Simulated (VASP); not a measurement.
# SrCo2As2: structure and properties in VASP, part 4 of 8

Aim: relax SrCo2As2 with AM05, compute its properties on that cell and hold them against experiment. The start is a computed cell from the Materials Project.

VASP 6.6.1; AM05, spin-polarised from a ferromagnetic start; plane waves and PAW (Sr_sv, Co, As).

Still holding for the runs below: The magnetic state follows from one typed start and may not be the lowest.

So far, moment of the cell, from the last line of the log (μB): step 2 (full relaxation (AM05)) 0.950; step 4 (density, ELF and potential (AM05)) 0.950. The relaxed cell has a = 3.891, c = 11.515 Å (conventional setting).

## 5. Bands along the symmetry lines (AM05)

The mesh alone shows little of the dispersion and can miss band extrema, so KPOINTS_OPT adds a path through the symmetry points after the self-consistent cycle.

File INCAR:

```
SYSTEM = SrCo2As2
PREC = Accurate
ENCUT = 400
EDIFF = 1E-06
NELM = 100
ISMEAR = 1
SIGMA = 0.2
LREAL = .FALSE.
ALGO = Normal
GGA = AM
NBANDS = 36
ISPIN = 2
MAGMOM = 0.011 0.452 0.452 0 0
LMAXMIX = 4
LORBIT = 11
LWAVE = .FALSE.
LCHARG = .FALSE.
KPAR = 4
```

File POSCAR:

```
SrCo2As2
1.0
   -1.9452979352      1.9452979352      5.7573580033
    1.9452979352     -1.9452979352      5.7573580033
    1.9452979352      1.9452979352     -5.7573580033
Sr Co As
1 2 2
Direct
    0.0000000000      0.0000000000      0.0000000000
    0.7500000000      0.2500000000      0.5000000000
    0.2500000000      0.7500000000      0.5000000000
    0.3557672873      0.3557672873      0.0000000000
    0.6442327127      0.6442327127      0.0000000000
```

File KPOINTS:

```
Automatic mesh
0
Gamma
7 7 7
0 0 0
```

File KPOINTS_OPT:

```
Line mode
16
Line-mode
Reciprocal
  0.00000000   0.00000000   0.00000000 GAMMA
  0.00000000   0.00000000   0.50000000 X

  0.00000000   0.00000000   0.50000000 X
 -0.05708155   0.05708155   0.50000000 Y

 -0.05708155   0.05708155   0.50000000 Y
 -0.27854078   0.27854078   0.27854078 S

 -0.27854078   0.27854078   0.27854078 S
  0.00000000   0.00000000   0.00000000 GAMMA

  0.00000000   0.00000000   0.00000000 GAMMA
  0.50000000   0.50000000  -0.50000000 Z

  0.50000000   0.50000000  -0.50000000 Z
  0.27854078   0.72145922  -0.27854078 S1

  0.27854078   0.72145922  -0.27854078 S1
  0.00000000   0.50000000   0.00000000 N

  0.00000000   0.50000000   0.00000000 N
  0.25000000   0.25000000   0.25000000 P

  0.25000000   0.25000000   0.25000000 P
  0.50000000   0.50000000  -0.05708155 Y1

  0.50000000   0.50000000  -0.05708155 Y1
  0.50000000   0.50000000  -0.50000000 Z

  0.00000000   0.00000000   0.50000000 X
  0.25000000   0.25000000   0.25000000 P
```

Potentials, in the order of the species: Sr_sv, Co and As (PBE family, release 64).

Started as:

```
mpirun -np 4 vasp_std
```

The log of the run:

```text
[... set-up lines as in an earlier step ...]
 entering main loop
       N       E                     dE             d eps       ncg     rms          rms(c)
DAV:   1     0.232661911880E+03    0.23266E+03   -0.13292E+04  5760   0.881E+02
DAV:   2    -0.141384978358E+02   -0.24680E+03   -0.22908E+03  5992   0.240E+02
DAV:   3    -0.319389321227E+02   -0.17800E+02   -0.17171E+02  6980   0.712E+01
DAV:   4    -0.325530740156E+02   -0.61414E+00   -0.60912E+00  8884   0.115E+01
DAV:   5    -0.325638361952E+02   -0.10762E-01   -0.10755E-01  7288   0.127E+00    0.292E+01
DAV:   6    -0.434729931624E+02   -0.10909E+02   -0.59463E+01  6976   0.874E+01    0.317E+01
DAV:   7    -0.294977046490E+02    0.13975E+02   -0.28624E+01  7388   0.725E+01    0.997E+00
DAV:   8    -0.296170521439E+02   -0.11935E+00   -0.16950E+00  6828   0.511E+00    0.572E+00
DAV:   9    -0.294885704793E+02    0.12848E+00   -0.46407E-01  7924   0.762E+00    0.182E+00
DAV:  10    -0.294882846036E+02    0.28588E-03   -0.32630E-02  7392   0.103E+00    0.128E+00
DAV:  11    -0.294940156230E+02   -0.57310E-02   -0.13674E-02  8616   0.936E-01    0.914E-01
DAV:  12    -0.294972142415E+02   -0.31986E-02   -0.22085E-03  7244   0.296E-01    0.881E-01
DAV:  13    -0.294983492504E+02   -0.11350E-02   -0.19104E-04  8612   0.104E-01    0.845E-01
DAV:  14    -0.295033146291E+02   -0.49654E-02   -0.29294E-02  7360   0.162E+00    0.409E-01
DAV:  15    -0.295053169225E+02   -0.20023E-02   -0.50147E-03  7356   0.727E-01    0.170E-01
DAV:  16    -0.295051818801E+02    0.13504E-03   -0.20705E-04  8296   0.100E-01    0.153E-01
DAV:  17    -0.295053255307E+02   -0.14365E-03   -0.59461E-04  7444   0.236E-01    0.628E-02
DAV:  18    -0.295053478588E+02   -0.22328E-04   -0.37063E-05  7116   0.404E-02    0.403E-02
DAV:  19    -0.295053576710E+02   -0.98122E-05   -0.25730E-05  6652   0.467E-02    0.159E-02
DAV:  20    -0.295053583383E+02   -0.66729E-06   -0.22903E-06  4776   0.105E-02
   1 F= -.29505358E+02 E0= -.29506700E+02  d E =0.402610E-02  mag=     0.9464
 Start KPOINTS_OPT (optional k-point list driver)
k-point batch [1-40\176]
       N       E                     dE             ncg
DAV:   1     0.869797300520E+04   -0.30369E+05     5768
DAV:   2    -0.891658009918E+03   -0.95896E+04     6028
DAV:   3    -0.154270652324E+04   -0.65105E+03     7076
DAV:   4    -0.156408447530E+04   -0.21378E+02     8900
DAV:   5    -0.156438332389E+04   -0.29885E+00     7124
DAV:   6    -0.156439355376E+04   -0.10230E-01     8416
DAV:   7    -0.156439364684E+04   -0.93076E-04     7184
DAV:   8    -0.156439364852E+04   -0.16897E-05     5928
DAV:   9    -0.156439364876E+04   -0.23755E-06     4560
[...]
k-point batch [161-176\176]
       N       E                     dE             ncg
DAV:   1     0.251059125531E+05   -0.16054E+05     2304
DAV:   2     0.212805805886E+05   -0.38253E+04     2404
DAV:   3     0.210237788195E+05   -0.25680E+03     2944
DAV:   4     0.210152470467E+05   -0.85318E+01     3648
DAV:   5     0.210151705006E+05   -0.76546E-01     2840
DAV:   6     0.210151662767E+05   -0.42239E-02     3552
DAV:   7     0.210151662547E+05   -0.21990E-04     2884
DAV:   8     0.210151662542E+05   -0.48969E-06     2320
```

The job ended after 2.8 min (4 MPI ranks of Intel Xeon 6975P-C (Granite Rapids), shared host; peak memory 1.6 GiB; 11 min of CPU time).

OUTCAR, selected parts (step 5):

```text
   k-points           NKPTS =     40   k-points in BZ     NKDIM =     40   number of bands    NBANDS=     36

   NELECT =      38.0000    total number of electrons

 E-fermi :   6.6185

 spin component 1
 k-point     1 :       0.0000    0.0000    0.0000
  band No.  band energies     occupation
    ...
     15       5.1603      1.00000
     16       5.5814      1.00000
     17       5.7917      1.00000
     18       5.7917      1.00000
     19       6.0268      1.00012
     20       7.2438     -0.00005
     21       8.6661     -0.00000
     22       8.6661     -0.00000
     23       9.5197     -0.00000
     24      10.0143     -0.00000
    ...

 k-point     2 :       0.1429   -0.0000    0.0000
  band No.  band energies     occupation
    ...
     15       5.1971      1.00000
     16       5.4761      1.00000
     17       5.5379      1.00000
     18       5.5988      1.00000
     19       6.3492      1.03353
     20       6.9032     -0.03089
     21       8.3671     -0.00000
     22       8.5984     -0.00000
     23       9.5646     -0.00000
     24      10.5199     -0.00000
    ...

  Total        0.0403627      0.0403627      0.0526468      0.0000000      0.0000000      0.0000000
  in kB        0.7420530      0.7420530      0.9678925      0.0000000      0.0000000      0.0000000
  external PRESSURE =       0.8173328 kB  Pullay stress =       0.0000000 kB

 POSITION                                       TOTAL-FORCE (eV/Angst)
 -----------------------------------------------------------------------------------
      0.00000      0.00000      0.00000        -0.000000     -0.000000     -0.000000
      0.00000      1.94530      2.87868        -0.000000     -0.000000     -0.000000
      1.94530      0.00000      2.87868        -0.000000     -0.000000     -0.000000
      0.00000      0.00000      4.09656         0.000000      0.000000     -0.003960
      0.00000      0.00000      7.41816        -0.000000     -0.000000      0.003960
 -----------------------------------------------------------------------------------
    total drift:                               -0.000000     -0.000000      0.000000

  FREE ENERGIE OF THE ION-ELECTRON SYSTEM (eV)
  ---------------------------------------------------
  free  energy   TOTEN  =       -29.5053583383 eV

  energy  without entropy=      -29.5093844402  energy(sigma->0) =      -29.50670037

[... 9 parts as in an earlier step ...]

[... 13 further parts left out ...]
```

Spin-orbit coupling is off here; it would split degenerate levels.

This step gave:

```
SCF cycles                                        : 20
bands                                             : 36
pressure                                          : 0.08173 GPa
moment of the cell, from the last line of the log : 0.9464 μB
```

Spin up. Electronic bands along the path, in eV, zero at the Fermi level; # counts the bands kept:

```csv
point,#11,#12,#13,#14,#15,#16,#17,#18
Γ,-0.83,-0.83,-0.59,0.63,2.05,2.05,2.90,3.40
0.47 of the way,-1.41,-1.31,-0.22,-0.14,0.39,2.16,3.73,3.98
X,-1.22,-1.21,-1.21,-1.05,-0.21,-0.21,3.49,4.53
0.53 of the way,-1.21,-1.20,-1.16,-1.05,-0.21,-0.18,3.52,4.49
Y,-1.22,-1.15,-1.08,-1.05,-0.21,-0.10,3.59,4.40
0.47 of the way,-1.43,-1.11,-0.65,0.01,0.13,0.69,2.84,3.86
S,-1.68,-1.01,0.02,0.45,1.63,1.78,2.04,3.39
0.47 of the way,-1.46,-1.27,-0.33,0.35,1.11,2.35,2.85,4.01
Γ,-0.83,-0.83,-0.59,0.63,2.05,2.05,2.90,3.40
0.53 of the way,-0.74,-0.74,-0.59,0.96,1.48,2.13,2.13,3.07
Z,-0.67,-0.62,-0.59,-0.06,1.21,2.19,2.19,2.96
0.53 of the way,-1.27,-0.38,0.06,0.17,1.50,1.73,2.27,3.32
S1,-1.68,-1.01,0.02,0.45,1.63,1.78,2.04,3.39
0.47 of the way,-1.64,-1.17,0.13,0.49,1.19,1.63,2.67,3.41
N,-1.55,-1.34,0.49,0.51,0.68,1.56,3.04,3.48
0.47 of the way,-1.54,-1.28,-0.46,-0.04,0.27,0.48,3.49,4.23
P,-1.32,-1.21,-1.21,-1.06,-0.21,-0.21,4.12,4.70
0.47 of the way,-1.27,-1.21,-1.17,-1.01,-0.21,-0.19,3.76,4.55
Y1,-1.22,-1.15,-1.08,-1.05,-0.21,-0.10,3.59,4.40
0.47 of the way,-1.30,-0.49,-0.21,0.02,0.23,1.38,2.40,2.92
Z,-0.67,-0.62,-0.59,-0.06,1.21,2.19,2.19,2.96
jump to X,-1.22,-1.21,-1.21,-1.05,-0.21,-0.21,3.49,4.53
0.53 of the way,-1.25,-1.21,-1.21,-1.05,-0.21,-0.21,3.75,4.58
P,-1.32,-1.21,-1.21,-1.06,-0.21,-0.21,4.12,4.70
```

Of the projections kept (Sr, Co, As), the largest for each band there; the rest of the weight can lie on other orbitals:

```csv
point,#11,#12,#13,#14,#15,#16,#17,#18
Γ,Co 0.92,Co 0.92,Co 1.00,Sr 0.81,Co 0.57,Co 0.57,As 0.56,As 0.55
X,Co 0.90,Co 0.99,Co 0.99,As 0.55,Co 0.95,Co 0.95,Co 0.49,Co 0.55
Y,Co 0.99,Co 0.89,Co 0.95,Co 0.56,Co 0.95,Co 0.91,Co 0.47,Co 0.50
S,Co 0.96,Co 0.89,Co 0.79,Co 0.69,Co 0.62,Co 0.62,Sr 0.48,Sr 0.42
Γ,Co 0.92,Co 0.92,Co 1.00,Sr 0.81,Co 0.57,Co 0.57,As 0.56,As 0.55
Z,Co 0.92,Co 0.51,Co 1.00,Co 0.73,Co 0.51,Co 0.56,Co 0.56,Co 0.63
```

Spin down. The electronic bands at the labelled points (eV, zero at the Fermi level; # counts the bands kept):

```csv
point,#10,#11,#12,#13,#14,#15,#16,#17
Γ,-0.67,-0.52,-0.52,0.13,0.68,2.24,2.24,2.93
0.47 of the way,-1.13,-1.06,-0.92,0.07,0.36,0.67,2.28,3.79
X,-1.13,-0.95,-0.92,-0.83,-0.83,0.36,0.36,3.63
0.53 of the way,-1.15,-0.93,-0.90,-0.83,-0.80,0.36,0.38,3.65
Y,-1.17,-0.89,-0.86,-0.84,-0.73,0.36,0.43,3.71
0.47 of the way,-1.25,-1.04,-0.78,-0.37,0.28,0.58,1.02,2.94
S,-1.39,-1.32,-0.68,0.25,0.74,1.83,2.04,2.15
0.47 of the way,-1.09,-1.03,-0.89,-0.09,0.76,1.31,2.52,2.96
Γ,-0.67,-0.52,-0.52,0.13,0.68,2.24,2.24,2.93
0.53 of the way,-0.67,-0.44,-0.44,0.13,1.09,1.59,2.33,2.33
Z,-0.54,-0.37,-0.37,0.13,0.21,1.39,2.39,2.39
0.53 of the way,-0.95,-0.80,-0.08,0.35,0.51,1.70,1.86,2.48
S1,-1.39,-1.32,-0.68,0.25,0.74,1.83,2.04,2.15
0.47 of the way,-1.44,-1.28,-0.84,0.36,0.77,1.38,1.91,2.79
N,-1.49,-1.17,-1.03,0.69,0.77,0.92,1.85,3.16
0.47 of the way,-1.22,-1.17,-0.94,-0.19,0.26,0.69,0.79,3.58
P,-1.04,-1.04,-0.92,-0.83,-0.83,0.36,0.36,4.21
0.47 of the way,-1.12,-1.02,-0.85,-0.83,-0.80,0.36,0.38,3.88
Y1,-1.17,-0.89,-0.86,-0.84,-0.73,0.36,0.43,3.71
0.47 of the way,-1.07,-0.90,-0.20,0.24,0.36,0.46,1.66,2.47
Z,-0.54,-0.37,-0.37,0.13,0.21,1.39,2.39,2.39
jump to X,-1.13,-0.95,-0.92,-0.83,-0.83,0.36,0.36,3.63
0.53 of the way,-1.10,-0.98,-0.92,-0.83,-0.83,0.36,0.36,3.87
P,-1.04,-1.04,-0.92,-0.83,-0.83,0.36,0.36,4.21
```

Of the projections kept (Sr, Co, As), the largest for each band there; the rest of the weight can lie on other orbitals:

```csv
point,#10,#11,#12,#13,#14,#15,#16,#17
Γ,Co 0.99,Co 0.94,Co 0.94,Co 1.00,Sr 0.80,Co 0.60,Co 0.60,As 0.56
X,Co 0.93,Co 0.92,Co 0.51,Co 0.99,Co 0.99,Co 0.95,Co 0.96,Co 0.51
Y,Co 0.95,Co 0.91,Co 0.59,Co 0.99,Co 0.96,Co 0.95,Co 0.93,Co 0.49
S,Co 0.98,Co 0.96,Co 0.90,Co 0.80,Co 0.71,Co 0.64,Co 0.65,Sr 0.45
Γ,Co 0.99,Co 0.94,Co 0.94,Co 1.00,Sr 0.80,Co 0.60,Co 0.60,As 0.56
Z,Co 0.51,Co 0.94,Co 0.94,Co 1.00,Co 0.76,Co 0.55,Co 0.59,Co 0.59
```

There is no gap at this level.

(Continued in part 5 of 8.)

[Lines on the potential files, build, host, timing and source positions are cut from VASP's logs without a mark.]

[Logs are printed without paths, hosts, clocks, repeated set-up lines and the standing remarks that a program may print on its own settings, such as how far it seeks lower states.]

[Hosts, paths, dates, database ids (printed as entryN), source tags and the programs' standing remarks are cut or masked in the printed files.]

[A measured line is paired with the nearest computed mode of its activity, which favours agreement.]

[In band tables of VASP the shares of atoms and orbitals are scaled to a sum of 1 inside the atoms' spheres.]
